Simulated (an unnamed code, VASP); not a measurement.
# NaFeAs: VASP beside the unnamed code, part 2 of 2

Aim: how closely do two programs agree when they are given the same cell, functional and k mesh? The cell is taken from a series of runs on this material, whose earlier steps may have relaxed, scaled, displaced or heated it; both programs get it as it stands.

VASP 6.6.1 and the unnamed code.

So far: Starting point; the unnamed code: relaxation of cell and atoms, PBE.

## 3. VASP: relaxation of cell and atoms, PBE

Level of this step: PBE, spin-polarised from an antiferromagnetic start; plane waves and PAW (Na_pv, Fe, As) (VASP).

The same cell, functional, mesh and smearing now go to VASP, with its own data sets.

Lines of VASP's logs that name or quote its potential files are left out.

File INCAR:

```
SYSTEM = NaFeAs
PREC = Accurate
ENCUT = 600
EDIFF = 1E-07
NELM = 200
ISMEAR = 0
SIGMA = 0.1
LREAL = .FALSE.
ALGO = Normal
GGA = PE
NBANDS = 29
ISPIN = 2
MAGMOM = 0 0 1.77 -1.77 0 0
LASPH = .TRUE.
LMAXMIX = 4
LORBIT = 11
LWAVE = .FALSE.
LCHARG = .FALSE.
ISIF = 3
IBRION = 2
NSW = 80
EDIFFG = -0.005
GGA_COMPAT = .FALSE.
NELMIN = 4
KPAR = 2
```

File POSCAR:

```
NaFeAs
1.0
    3.8767680000      0.0000000000      0.0000000000
    0.0000000000      3.8767680000      0.0000000000
    0.0000000000      0.0000000000      7.3221660000
Na Fe As
2 2 2
Direct
    0.0000000000      0.5000000000      0.3571843359
    0.5000000000      0.0000000000      0.6428156641
    0.0000000000      0.0000000000      0.0000000000
    0.5000000000      0.5000000000      0.0000000000
    0.5000000000      0.0000000000      0.2137191372
    0.0000000000      0.5000000000      0.7862808628
```

File KPOINTS:

```
Automatic mesh
0
Gamma
8 8 4
0 0 0
```

PAW data sets: Na_pv, Fe and As (PBE family, release 64).

The run is started by

```
mpirun -np 2 vasp_std
```

Numbers of over 12 decimals in the logs are rounded to 6 here.

The log of the run:

```text
[banner, memory and clock lines left out]
running    2 mpi-ranks, on    1 nodes
 distrk:  each k-point on    1 cores,    2 groups
 distr:  one band on    1 cores,    1 groups

 POSCAR found type information on POSCAR NaFeAs
 POSCAR found :  3 types and       6 ions
 LDA part: xc-table for (Slater+PW92), standard interpolation
 POSCAR, INCAR and KPOINTS ok, starting setup
 FFT: planning ... GRIDC
 FFT: planning ... GRID_SOFT
 FFT: planning ... GRID
 WAVECAR not read
 entering main loop
       N       E                     dE             d eps       ncg     rms          rms(c)
DAV:   1     0.374973865989E+03    0.37497E+03   -0.19893E+04  5220   0.167E+03
DAV:   2     0.834407605596E+00   -0.37414E+03   -0.36134E+03  5220   0.420E+02
DAV:   3    -0.318430803127E+02   -0.32677E+02   -0.31580E+02  6054   0.138E+02
DAV:   4    -0.331363250190E+02   -0.12932E+01   -0.12853E+01  6352   0.260E+01
DAV:   5    -0.331697334736E+02   -0.33408E-01   -0.33394E-01  6284   0.422E+00    0.168E+01
DAV:   6    -0.408751522591E+02   -0.77054E+01   -0.56932E+01  6906   0.884E+01    0.375E+01
DAV:   7    -0.298441497766E+02    0.11031E+02   -0.63119E+01  6539   0.722E+01    0.441E+00
DAV:   8    -0.301115722403E+02   -0.26742E+00   -0.29931E+00  6700   0.881E+00    0.392E+00
DAV:   9    -0.300294555204E+02    0.82117E-01   -0.45821E-01  7976   0.869E+00    0.162E+00
DAV:  10    -0.300302257278E+02   -0.77021E-03   -0.13275E-01  7471   0.300E+00    0.435E-01
DAV:  11    -0.300304298487E+02   -0.20412E-03   -0.11252E-02  6125   0.799E-01    0.340E-01
DAV:  12    -0.300300598336E+02    0.37002E-03   -0.27085E-03  7930   0.519E-01    0.176E-01
DAV:  13    -0.300300952425E+02   -0.35409E-04   -0.48287E-04  6948   0.208E-01    0.573E-02
DAV:  14    -0.300301045349E+02   -0.92923E-05   -0.48776E-05  6719   0.512E-02    0.290E-02
DAV:  15    -0.300301117943E+02   -0.72595E-05   -0.29147E-05  6988   0.466E-02    0.142E-02
DAV:  16    -0.300301123288E+02   -0.53446E-06   -0.52458E-06  6773   0.229E-02    0.495E-03
DAV:  17    -0.300301121627E+02    0.16603E-06   -0.14914E-06  7107   0.828E-03    0.190E-03
DAV:  18    -0.300301121570E+02    0.57498E-08   -0.26275E-07  5233   0.379E-03
   1 F= -.30030112E+02 E0= -.30018164E+02  d E =-.300301E+02  mag=    -0.0000
[... from here on, the cycles between the ionic steps are left out ...]
   2 F= -.30178805E+02 E0= -.30167286E+02  d E =-.148693E+00  mag=    -0.0000
   5 F= -.30261901E+02 E0= -.30251347E+02  d E =-.516651E-01  mag=     0.0000
   6 F= -.30262073E+02 E0= -.30251494E+02  d E =-.518376E-01  mag=     0.0000
   7 F= -.30263640E+02 E0= -.30253125E+02  d E =-.156651E-02  mag=     0.0000
   8 F= -.30266362E+02 E0= -.30256038E+02  d E =-.428901E-02  mag=     0.0000
   9 F= -.30266659E+02 E0= -.30256418E+02  d E =-.458552E-02  mag=    -0.0000
  10 F= -.30266811E+02 E0= -.30256335E+02  d E =-.151906E-03  mag=    -0.0000
  11 F= -.30267061E+02 E0= -.30256688E+02  d E =-.402743E-03  mag=     0.0000
  12 F= -.30267061E+02 E0= -.30256685E+02  d E =-.402583E-03  mag=     0.0000
 curvature:  -1.01 expect dE=-0.659E-04 dE for cont linesearch -0.111E-06
 trial: gam= 0.14809 g(F)=  0.139E-04 g(S)=  0.514E-04 ort =-0.990E-05 (trialstep = 0.220E+01)
 search vector abs. value=  0.820E-04
 bond charge predicted
       N       E                     dE             d eps       ncg     rms          rms(c)
DAV:   1    -0.302674159283E+02   -0.35465E-03   -0.32404E-02  5898   0.130E+00    0.148E-01
DAV:   2    -0.302674098695E+02    0.60588E-05   -0.27377E-03  6464   0.643E-01    0.148E-01
DAV:   3    -0.302671881578E+02    0.22171E-03   -0.12097E-03  6916   0.438E-01    0.657E-02
DAV:   4    -0.302671520181E+02    0.36140E-04   -0.16473E-04  6876   0.118E-01    0.249E-02
DAV:   5    -0.302671459621E+02    0.60560E-05   -0.18993E-05  7094   0.478E-02    0.119E-02
DAV:   6    -0.302671446508E+02    0.13114E-05   -0.52384E-06  7018   0.152E-02    0.444E-03
DAV:   7    -0.302671445073E+02    0.14351E-06   -0.66329E-07  5972   0.878E-03    0.112E-03
DAV:   8    -0.302671444716E+02    0.35683E-07   -0.67789E-08  3005   0.241E-03
  13 F= -.30267144E+02 E0= -.30256742E+02  d E =-.832052E-04  mag=     0.0000
 trial-energy change:   -0.000083  1 .order   -0.000083   -0.000141   -0.000024
 step:   2.6439(harm=  2.6618)  dis= 0.00190  next Energy=   -30.267147 (dE=-0.856E-04)
 reached required accuracy - stopping structural energy minimisation
```

OUTCAR, selected parts (step 3):

```text
ion  position               nearest neighbor table
   1  0.000  0.500  0.357-
   2  0.500  0.000  0.643-
   3  0.000  0.000  0.000-   5 2.49   6 2.49   6 2.49   5 2.49   4 2.74   4 2.74   4 2.74   4 2.74

  LATTYP: Found a simple tetragonal cell.
 ALAT       =     3.8767680000
 C/A-ratio  =     1.8887294778

 Subroutine GETGRP returns: Found 16 space group operations
 (whereof  8 operations were pure point group operations)

The static configuration has the point symmetry D_2d.
 The point group associated with its full space group is D_4h.

 Found     45 irreducible k-points:

   k-points           NKPTS =     45   k-points in BZ     NKDIM =     45   number of bands    NBANDS=     29

   dimension x,y,z NGX =    32 NGY =   32 NGZ =   60
   dimension x,y,z NGXF=    64 NGYF=   64 NGZF=  120

   ENCUT  =  600.0 eV  44.10 Ry    6.64 a.u.   7.74  7.74 14.62*2*pi/ulx,y,z

   NELECT =      40.0000    total number of electrons

 k-points in reciprocal lattice and weights: Automatic mesh
   0.00000000  0.00000000  0.00000000       0.004
   0.12500000  0.00000000  0.00000000       0.016
   0.25000000  0.00000000  0.00000000       0.016
   0.37500000  0.00000000  0.00000000       0.016
   0.50000000  0.00000000  0.00000000       0.008
   0.12500000  0.12500000  0.00000000       0.016
   0.25000000  0.12500000  0.00000000       0.031
   0.37500000  0.12500000  0.00000000       0.031
   0.50000000  0.12500000  0.00000000       0.016
[...]
0.50000000  0.37500000  0.50000000       0.016
   0.50000000  0.50000000  0.50000000       0.004

 average (electrostatic) potential at core
       1 -46.1766       2 -46.1766       3 -45.1969       4 -45.1969       5 -50.4238
       6 -50.4238

 E-fermi :   4.0192

 spin component 1
 k-point     1 :       0.0000    0.0000    0.0000
  band No.  band energies     occupation
    ...
     16       2.5496      1.00000
     17       3.6484      1.00000
     18       3.7391      0.99996
     19       3.9508      0.83342
     20       3.9508      0.83342
     21       4.5879      0.00000
     22       5.4199      0.00000
     23       5.4785      0.00000
     24       6.6953      0.00000
     25       6.6953      0.00000
    ...

 k-point     2 :       0.1250    0.0000    0.0000
  band No.  band energies     occupation
    ...
     16       2.5787      1.00000
     17       3.4535      1.00000
     18       3.5858      1.00000
     19       3.8189      0.99769
     20       3.9007      0.95313
     21       4.7197      0.00000
     22       5.2504      0.00000
     23       5.5126      0.00000
     24       6.6550      0.00000
     25       6.6827      0.00000
    ...

 k-point     3 :       0.2500    0.0000    0.0000
  band No.  band energies     occupation
    ...
     16       2.5495      1.00000
     17       3.0228      1.00000
     18       3.3366      1.00000
     19       3.5256      1.00000
     20       3.9494      0.83809
     21       4.8301      0.00000
     22       5.0192      0.00000
     23       5.3232      0.00000
     24       6.5172      0.00000
     25       7.0199      0.00000
    ...

 k-point     4 :       0.3750    0.0000    0.0000
  band No.  band energies     occupation
    ...
     16       2.3660      1.00000
     17       2.7318      1.00000
     18       3.1102      1.00000
     19       3.1567      1.00000
     20       3.9080      0.94204
     21       4.5908      0.00000
     22       4.8923      0.00000
     23       5.4096      0.00000
     24       6.2529      0.00000
     25       7.6061      0.00000
    ...

 k-point     5 :       0.5000    0.0000    0.0000
  band No.  band energies     occupation
    ...
     16       2.5863      1.00000
     17       2.5917      1.00000
     18       2.8526      1.00000
     19       3.0636      1.00000
     20       3.8395      0.99449
     21       4.5901      0.00000
     22       4.6512      0.00000
     23       5.7611      0.00000
     24       5.9471      0.00000
     25       8.1147      0.00000
    ...

 k-point     6 :       0.1250    0.1250    0.0000
  band No.  band energies     occupation
    ...
     16       2.5930      1.00000
     17       3.3487      1.00000
     18       3.5153      1.00000
     19       3.6099      1.00000
     20       3.8214      0.99743
     21       4.7439      0.00000
     22       5.2581      0.00000
     23       5.5020      0.00000
     24       5.9247      0.00000
     25       7.2766      0.00000
    ...

  Total       -0.0109002     -0.0109002      0.0056313      0.0000000     -0.0000000      0.0000000
  in kB       -0.1595924     -0.1595924      0.0824492      0.0000000     -0.0000000      0.0000000
  external PRESSURE =      -0.0789119 kB  Pullay stress =       0.0000000 kB

  energy-cutoff  :      600.00
  volume of cell :      109.43
      direct lattice vectors                 reciprocal lattice vectors
     3.958414227  0.000000000  0.000000000     0.252626416  0.000000000 -0.000000000
    -0.000000000  3.958414227  0.000000000    -0.000000000  0.252626416 -0.000000000
    -0.000000000  0.000000000  6.983784700    -0.000000000 -0.000000000  0.143188836

 POSITION                                       TOTAL-FORCE (eV/Angst)
 -----------------------------------------------------------------------------------
     -0.00000      1.97921      2.43524         0.000000      0.000000      0.000368
      1.97921      0.00000      4.54854         0.000000     -0.000000     -0.000368
      3.95841      0.00000      0.00000         0.000000     -0.000000      0.000000
      1.97921      1.97921      0.00000        -0.000000      0.000000      0.000000
      1.97921      0.00000      1.34579         0.000000      0.000000      0.001641
     -0.00000      1.97921      5.63799         0.000000     -0.000000     -0.001641
 -----------------------------------------------------------------------------------
    total drift:                                0.000000     -0.000000     -0.000000

  FREE ENERGIE OF THE ION-ELECTRON SYSTEM (eV)
  ---------------------------------------------------
  free  energy   TOTEN  =       -30.2671444716 eV

  energy  without entropy=      -30.2463397402  energy(sigma->0) =      -30.25674211

 reached required accuracy - stopping structural energy minimisation

 total charge
# of ion       s       p       d       tot
------------------------------------------
    1        0.070   5.991   0.000   6.062
    2        0.070   5.991   0.000   6.062
    3        0.394   0.457   6.366   7.216
    4        0.394   0.457   6.366   7.216
    5        1.202   1.589   0.059   2.850
    6        1.202   1.589   0.059   2.850
--------------------------------------------------
tot          3.333  16.073  12.849  32.255

 magnetization (x)
# of ion       s       p       d       tot
------------------------------------------
    1        0.000   0.000   0.000   0.000
    2        0.000   0.000   0.000   0.000
    3        0.022   0.037   1.768   1.828
    4       -0.022  -0.037  -1.768  -1.828
    5        0.000   0.000   0.000   0.000
    6        0.000   0.000   0.000   0.000
--------------------------------------------------
tot          0.000  -0.000   0.000  -0.000

[... 1 further part left out ...]
```

CONTCAR:

```
NaFeAs
   1.00000000000000
     3.9584142269801466    0.0000000000000000    0.0000000000000000
    -0.0000000000000000    3.9584142269801466    0.0000000000000000
    -0.0000000000000000    0.0000000000000000    6.9837846999733788
  Na              Fe              As
     2     2     2
Direct
     0.0000000000000000    0.5000000000000000    0.3486996920067695
     0.5000000000000000    0.0000000000000000    0.6513003079932304
     1.0000000000000000    0.0000000000000000    0.0000000000000000
     0.5000000000000000    0.5000000000000000    0.0000000000000000
     0.5000000000000000    0.0000000000000000    0.1927024165509520
     0.0000000000000000    0.5000000000000000    0.8072975834490480
```

The run keeps the 16 symmetry operations of its start, so it cannot find a distortion of lower symmetry.

## 4. Differences

Known differences besides the potentials themselves: VASP starts from the moments at which the unnamed code ended; the data sets hold 80 valence electrons in the unnamed code (on its default PAW (the set named soft_2) files) and 40 in VASP; the cutoff is 420 eV in the unnamed code and 600 eV in VASP; the unnamed code adds a Pulay correction to the stress that steers its cell, VASP none; site moments are counted in spheres of each program's own size. Total energies have different zeros and are not compared.

Both answers:

```
                                         quantity  unnamed   VASP  difference
                                      volume (Å³)  109.18  109.43     -0.23 %
edge a after relaxation, in the typed setting (Å)   3.949   3.958     -0.23 %
edge c after relaxation, in the typed setting (Å)   7.000   6.984     +0.23 %
                               moment on Fe4 (μB)   -1.77   -1.83       +0.06
                               moment on Fe3 (μB)    1.77    1.83       -0.06
```

## 5. Outcome

```
difference in volume (relaxation of cell and atoms, PBE) : -0.23 %
```

What this shows: The difference in volume is -0.23 % (relaxation of cell and atoms, PBE), within the 1.2 % picked in this series as the mark of a large difference, as far as the stopping tolerances let one tell. The data sets hold unlike numbers of valence electrons (80 in the unnamed code and 40 in VASP), so part of the differences may come from the potentials. 2 further pairs of this series are not shown here. How closely two codes agree says nothing of how well the functional describes the real material.

[Lines on the potential files, build, host, timing and source positions are cut from VASP's logs without a mark.]

[Logs are printed without paths, hosts, clocks, repeated set-up lines and the standing remarks that a program may print on its own settings, such as how far it seeks lower states.]

[Hosts, paths, dates, database ids (printed as entryN), source tags and the programs' standing remarks are cut or masked in the printed files.]

[VASP runs that did not converge can be left out without a line of their own.]
